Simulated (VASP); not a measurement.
# ZrZn (Pm-3m) in VASP: relaxation of cell and atoms with r2SCAN

Aim: the relaxation of cell and atoms of ZrZn with r2SCAN.

Program: VASP 6.6.1. These are calculated values, not measurements. Logs are shortened: lines on timing, memory, paths and dates and some standing lists are left out, and cuts for length are marked.

## 1. The cell of the first run

Symmetry: Pm-3m, No. 221, cubic system. The conventional cell has a = 3.336 Å, b = 3.336 Å, c = 3.336 Å, α = 90.00°, β = 90.00°, γ = 90.00°. Zr (site symmetry m-3m) has 8 Zn at 2.89 Å and 6 Zr at 3.34 Å within 3.8 Å. Zn (site symmetry m-3m) has 8 Zr at 2.89 Å and 6 Zn at 3.34 Å within 3.8 Å.

## 2. Relaxation of cell and atoms, r2SCAN

File POSCAR:

```
ZrZn
1.0
    3.3360000000      0.0000000000      0.0000000000
    0.0000000000      3.3360000000      0.0000000000
    0.0000000000      0.0000000000      3.3360000000
Zr Zn
1 1
Direct
    0.5000000000      0.5000000000      0.5000000000
    0.0000000000      0.0000000000      0.0000000000
```

File INCAR.step1:

```
SYSTEM = ZrZn
PREC = Accurate ; ENCUT = 600
ISMEAR = 0 ; SIGMA = 0.1
LREAL = .FALSE. ; LASPH = .TRUE.
NELM = 60 ; GGA = PE
ALGO = Normal ; EDIFF = 1E-4
LWAVE = .TRUE. ; LCHARG = .FALSE.
```

File INCAR.step2:

```
SYSTEM = ZrZn
PREC = Accurate ; ENCUT = 600
EDIFF = 1E-6 ; ISMEAR = 0
SIGMA = 0.1 ; LREAL = .FALSE.
LASPH = .TRUE. ; NELM = 60
ALGO = Normal ; ISIF = 3
LWAVE = .FALSE. ; LCHARG = .FALSE.
METAGGA = R2SCAN ; LMIXTAU = .TRUE.
IBRION = 2 ; NSW = 100
EDIFFG = -0.005 ; ISTART = 1
```

File KPOINTS:

```
regular mesh
0
G
  12 12 12
  0 0 0
```

Potentials or basis: VASP PAW PBE potentials, release 64 (Zr_sv, Zn).

Launch:

```console
$ cat potpaw_PBE.64/Zr_sv/POTCAR potpaw_PBE.64/Zn/POTCAR > POTCAR
$ cp INCAR.step1 INCAR
$ mpirun -np 1 vasp_std > vasp.out
$ cp INCAR.step2 INCAR
$ mpirun -np 1 vasp_std > vasp.out
```

OUTCAR:

```text
SYSTEM = ZrZn
   PREC = Accurate
   ENCUT = 600
   EDIFF = 1E-6
   ISMEAR = 0
   LREAL = .FALSE.
   LASPH = .TRUE.
   NELM = 60
   ISIF = 3
   METAGGA = R2SCAN
   IBRION = 2
   NSW = 100
   EDIFFG = -0.005
   ISTART = 1

 ion  position               nearest neighbor table
   1  0.500  0.500  0.500-   2 2.89   2 2.89   2 2.89   2 2.89   2 2.89   2 2.89   2 2.89   2 2.89

   2  0.000  0.000  0.000-   1 2.89   1 2.89   1 2.89   1 2.89   1 2.89   1 2.89   1 2.89   1 2.89

  LATTYP: Found a simple cubic cell.
 ALAT       =     3.3360000000

  Lattice vectors:

 A1 = (   3.3360000000,   0.0000000000,   0.0000000000)
 A2 = (   0.0000000000,   3.3360000000,   0.0000000000)
 A3 = (   0.0000000000,   0.0000000000,   3.3360000000)

Analysis of symmetry for initial positions (statically):
=====================================================================
 Subroutine PRICEL returns:
 Original cell was already a primitive cell.

 Routine SETGRP: Setting up the symmetry group for a
 simple cubic supercell.

 Subroutine GETGRP returns: Found 48 space group operations
 (whereof 48 operations were pure point group operations)
 out of a pool of 48 trial point group operations.

The static configuration has the point symmetry O_h .

Analysis of symmetry for dynamics (positions and initial velocities):
=====================================================================
 Subroutine PRICEL returns:
 Original cell was already a primitive cell.

 Routine SETGRP: Setting up the symmetry group for a
 simple cubic supercell.

 Subroutine GETGRP returns: Found 48 space group operations
 (whereof 48 operations were pure point group operations)
 out of a pool of 48 trial point group operations.

The dynamic configuration has the point symmetry O_h .

 Subroutine INISYM returns: Found 48 space group operations
 (whereof 48 operations are pure point group operations),
 and found     1 'primitive' translations

----------------------------------------------------------------------------------------

                                     Primitive cell

  volume of cell :      37.1260

  direct lattice vectors                    reciprocal lattice vectors
     3.336000000  0.000000000  0.000000000     0.299760192  0.000000000  0.000000000
     0.000000000  3.336000000  0.000000000     0.000000000  0.299760192  0.000000000
     0.000000000  0.000000000  3.336000000     0.000000000  0.000000000  0.299760192

  length of vectors
     3.336000000  3.336000000  3.336000000     0.299760192  0.299760192  0.299760192

  position of ions in fractional coordinates (direct lattice)
     0.500000000  0.500000000  0.500000000
     0.000000000  0.000000000  0.000000000

  ion indices of the primitive-cell ions
   primitive index   ion index
                 1           1
                 2           2

----------------------------------------------------------------------------------------

 KPOINTS: regular mesh

Automatic generation of k-mesh.
 Grid dimensions read from file:
 generate k-points for:   12   12   12

 Generating k-lattice:

  Cartesian coordinates                     Fractional coordinates (reciprocal lattice)
     0.024980016  0.000000000  0.000000000     0.083333333  0.000000000  0.000000000
     0.000000000  0.024980016  0.000000000     0.000000000  0.083333333  0.000000000
     0.000000000  0.000000000  0.024980016     0.000000000  0.000000000  0.083333333

  Length of vectors
     0.024980016  0.024980016  0.024980016

  Shift w.r.t. Gamma in fractional coordinates (k-lattice)
     0.000000000  0.000000000  0.000000000

 Subroutine IBZKPT returns following result:
 ===========================================

 Found     84 irreducible k-points:

 Following reciprocal coordinates:
            Coordinates               Weight
  0.000000  0.000000  0.000000      1.000000
  0.083333  0.000000  0.000000      6.000000
  0.166667  0.000000  0.000000      6.000000
  0.250000  0.000000  0.000000      6.000000
  0.333333  0.000000  0.000000      6.000000
  0.416667  0.000000  0.000000      6.000000
[... 16 lines left out ...]
  0.333333  0.333333  0.000000     12.000000
  0.416667  0.333333  0.000000     24.000000
 [... further k-points ...]
   k-points           NKPTS =     84   k-points in BZ     NKDIM =     84   number of bands    NBANDS=     16
   number of dos      NEDOS =    301   number of ions     NIONS =      2
   total plane-waves  NPLWV =  21952
   dimension x,y,z NGX =    28 NGY =   28 NGZ =   28
   dimension x,y,z NGXF=    56 NGYF=   56 NGZF=   56
   ions per type =               1   1
   NGX,Y,Z   is equivalent  to a cutoff of  13.95, 13.95, 13.95 a.u.
   NGXF,Y,Z  is equivalent  to a cutoff of  27.91, 27.91, 27.91 a.u.
 SYSTEM =  ZrZn
   PREC   = accura    normal or accurate (medium, high low for compatibility)
   ISTART =      1    job   : 0-new  1-cont  2-samecut
   ICHARG =      0    charge: 1-file 2-atom 10-const
   ISPIN  =      1    spin polarized calculation?
   LNONCOLLINEAR =      F non collinear calculations
   LSORBIT =      F    spin-orbit coupling
   LASPH  =      T    aspherical Exc in radial PAW
   ENCUT  =  600.0 eV  44.10 Ry    6.64 a.u.   6.66  6.66  6.66*2*pi/ulx,y,z
   NELM   =     60;   NELMIN=  2; NELMDL=  0     # of ELM steps
   EDIFF  = 0.1E-05   stopping-criterion for ELM
   LREAL  =      F    real-space projection
   EDIFFG = -.5E-02   stopping-criterion for IOM
   NSW    =    100    number of steps for IOM
   IBRION =      2    ionic relax: 0-MD 1-quasi-New 2-CG
   NFREE  =      1    steps in history (QN), initial steepest desc. (CG)
   ISIF   =      3    stress and relaxation
   ISYM   =      2    0-nonsym 1-usesym 2-fastsym
   POTIM  = 0.5000    time-step for ionic-motion
   TEBEG  =    0.0;   TEEND  =   0.0 temperature during run
   PSTRESS=    0.0 pullay stress
   NELECT =      24.0000    total number of electrons
   NUPDOWN=      -1.0000    fix difference up-down
   EMIN   =  10.00;   EMAX   =-10.00  energy-range for DOS
   EFERMI =   0.00;   METHOD = LEGACY
   ISMEAR =     0;   SIGMA  =   0.10  broadening in eV -4-tet -1-fermi 0-gaus
   EFERMI_NEDOS =   21; number of points for ismear=-14 and -15
   IALGO  =     38    algorithm
   IMIX   =      4    mixing-type and parameters
     AMIX     =   0.40;   BMIX     =  1.00
     AMIX_MAG =   1.60;   BMIX_MAG =  1.00
  volume/ion in A,a.u.               =      18.56       125.27
  Fermi-wavevector in a.u.,A,eV,Ry     =   1.415530  2.674965 27.262352  2.003726
  Thomas-Fermi vector in A             =   2.536959
   LORBIT       =      0    0 simple, 1 ext, 2 COOP (PROOUT), +10 PAW based schemes
   METAGGA = R2SCAN    functional components
   LHFCALC =     F    Hartree Fock is set to
   AEXX    =    0.0000 exact exchange contribution
   IVDW    =     0    specifies the selected vdW correction
   LEPSILON=     F    determine dielectric tensor
   LRPA    =     F    only Hartree local field effects (RPA)
 conjugate gradient relaxation of ions
 non-spin polarized calculation
 Gauss-broadening in eV      SIGMA  =   0.10
  energy-cutoff  :      600.00
  volume of cell :       37.13
 maximum number of plane-waves:      1261
 NGX is ok and might be reduce to    28
   NGX = 13   NGY = 13   NGZ = 13

--------------------------------------- Ionic step        1  -------------------------------------------

 number of electron      23.9999991 magnetization

 Free energy of the ion-electron system (eV)
  ---------------------------------------------------
  ext. energy  EPLUGINS =         0.00000000
  ---------------------------------------------------
  free energy    TOTEN  =       -32.30599340 eV

  energy without entropy =      -32.30521881  energy(sigma->0) =      -32.30560611

------------------------ aborting loop because EDIFF is reached ----------------------------------------

  FORCE on cell =-STRESS in cart. coord.  units (eV):
  Direction    XX          YY          ZZ          XY          YZ          ZX
  --------------------------------------------------------------------------------------
  -------------------------------------------------------------------------------------
  Total       -0.2864150     -0.2864150     -0.2864150      0.0000000      0.0000000      0.0000000
  in kB      -12.3602792    -12.3602792    -12.3602792      0.0000000      0.0000000      0.0000000
  external PRESSURE =     -12.3602792 kB  Pullay stress =       0.0000000 kB

 VOLUME and BASIS-vectors are now :
 -----------------------------------------------------------------------------
  energy-cutoff  :      600.00
  volume of cell :       37.13
      direct lattice vectors                 reciprocal lattice vectors
     3.336000000  0.000000000  0.000000000     0.299760192  0.000000000  0.000000000
     0.000000000  3.336000000  0.000000000     0.000000000  0.299760192  0.000000000
     0.000000000  0.000000000  3.336000000     0.000000000  0.000000000  0.299760192
[... 73 lines left out ...]
 POSITION                                       TOTAL-FORCE (eV/Angst)
 -----------------------------------------------------------------------------------
      1.66163      1.66163      1.66163         0.000000      0.000000      0.000000
      0.00000      0.00000      0.00000        -0.000000     -0.000000      0.000000
 -----------------------------------------------------------------------------------
    total drift:                               -0.000000      0.000000      0.000000

  FREE ENERGIE OF THE ION-ELECTRON SYSTEM (eV)
  ---------------------------------------------------
  free  energy   TOTEN  =       -32.3076741344 eV

  energy  without entropy=      -32.3069405287  energy(sigma->0) =      -32.30730733

--------------------------------------- Ionic step        4  -------------------------------------------

 number of electron      23.9999998 magnetization

 Free energy of the ion-electron system (eV)
  ---------------------------------------------------
  ext. energy  EPLUGINS =         0.00000000
  ---------------------------------------------------
  free energy    TOTEN  =       -32.30767105 eV

  energy without entropy =      -32.30693468  energy(sigma->0) =      -32.30730287

 E-fermi :   6.8850     XC(G=0): -12.5133

 val. band max:        6.7404829525   @ k =   0.5000   0.3333   0.0000
 cond. band min:       6.9522453340   @ k =   0.5000   0.2500   0.0000
 fundamental gap:      0.2117623814
 Fermi energy:         6.8849602787

 k-point     1 :       0.0000    0.0000    0.0000
  band No.  band energies     occupation
      1     -43.7505      2.00000
      2     -20.9023      2.00000
      3     -20.9023      2.00000
      4     -20.9023      2.00000
      5      -1.4986      2.00000
      6      -0.7910      2.00000
[... 8 lines left out ...]
     15      10.6712      0.00000
     16      12.6720      0.00000
[... 419 lines left out ...]
 k-point    24 :       0.4167    0.3333    0.0000
  band No.  band energies     occupation
      1     -43.6934      2.00000
      2     -21.2519      2.00000
      3     -21.1688      2.00000
      4     -20.8402      2.00000
      5      -0.6988      2.00000
      6      -0.6773      2.00000
[... 8 lines left out ...]
     15       9.4547      0.00000
     16      11.8564      0.00000

 [... further k-points ...]

------------------------ aborting loop because EDIFF is reached ----------------------------------------

  FORCE on cell =-STRESS in cart. coord.  units (eV):
  Direction    XX          YY          ZZ          XY          YZ          ZX
  --------------------------------------------------------------------------------------
  -------------------------------------------------------------------------------------
  Total        0.0002830      0.0002830      0.0002830     -0.0000000      0.0000000      0.0000000
  in kB        0.0123458      0.0123458      0.0123458     -0.0000000      0.0000000      0.0000000
  external PRESSURE =       0.0123458 kB  Pullay stress =       0.0000000 kB

 VOLUME and BASIS-vectors are now :
 -----------------------------------------------------------------------------
  energy-cutoff  :      600.00
  volume of cell :       36.73
      direct lattice vectors                 reciprocal lattice vectors
     3.324123621  0.000000000  0.000000000     0.300831171 -0.000000000  0.000000000
     0.000000000  3.324123621  0.000000000    -0.000000000  0.300831171 -0.000000000
    -0.000000000  0.000000000  3.324123621    -0.000000000 -0.000000000  0.300831171

 POSITION                                       TOTAL-FORCE (eV/Angst)
 -----------------------------------------------------------------------------------
      1.66206      1.66206      1.66206         0.000000      0.000000      0.000000
      0.00000      0.00000      0.00000        -0.000000     -0.000000      0.000000
 -----------------------------------------------------------------------------------
    total drift:                               -0.000000      0.000000      0.000000

  FREE ENERGIE OF THE ION-ELECTRON SYSTEM (eV)
  ---------------------------------------------------
  free  energy   TOTEN  =       -32.3076710518 eV

  energy  without entropy=      -32.3069346825  energy(sigma->0) =      -32.30730287

 reached required accuracy - stopping structural energy minimisation
```

It took 5.7 min on 1 thread of Intel Xeon Platinum 8488C (Sapphire Rapids), shared host; peak memory 0.22 GiB.

Results:

```
Free energy                           : -32.3077 eV
Relaxed volume                        : 18.37 Å³/atom
Relaxed cell                          : a = 3.324 Å, b = 3.324 Å, c = 3.324 Å, α = 90.00°, β = 90.00°, γ = 90.00°
Space group after relaxing (to 0.1 Å) : Pm-3m (No. 221)
Energy gained by relaxing             : 0.8 meV/atom
Ionic steps                           : 4
Pressure after relaxing               : 0.0 GPa
Band gap on the k mesh                : zero (bands 12 and 13 overlap by 0.52 eV)
```

The path:
| step | energy change (eV) | largest force (eV/Å) | pressure (GPa) | volume (Å³) |
| --- | --- | --- | --- | --- |
| 1 | 0.0000 | 0.0000 | -1.24 | 37.13 |
| 2 | -0.0005 | 0.0000 | 1.19 | 36.36 |
| 3 | -0.0017 | 0.0000 | 0.09 | 36.70 |
| 4 | -0.0017 | 0.0000 | 0.00 | 36.73 |

Final structure:
```
Zr Zn
1.0
     3.32412    0.00000    0.00000
     0.00000    3.32412    0.00000
     0.00000    0.00000    3.32412
Zr Zn
1 1
Direct
  0.50000 0.50000 0.50000
  0.00000 0.00000 0.00000
```

Caveat: the PAW data sets were made with another functional, which shifts forces and pressure a little.
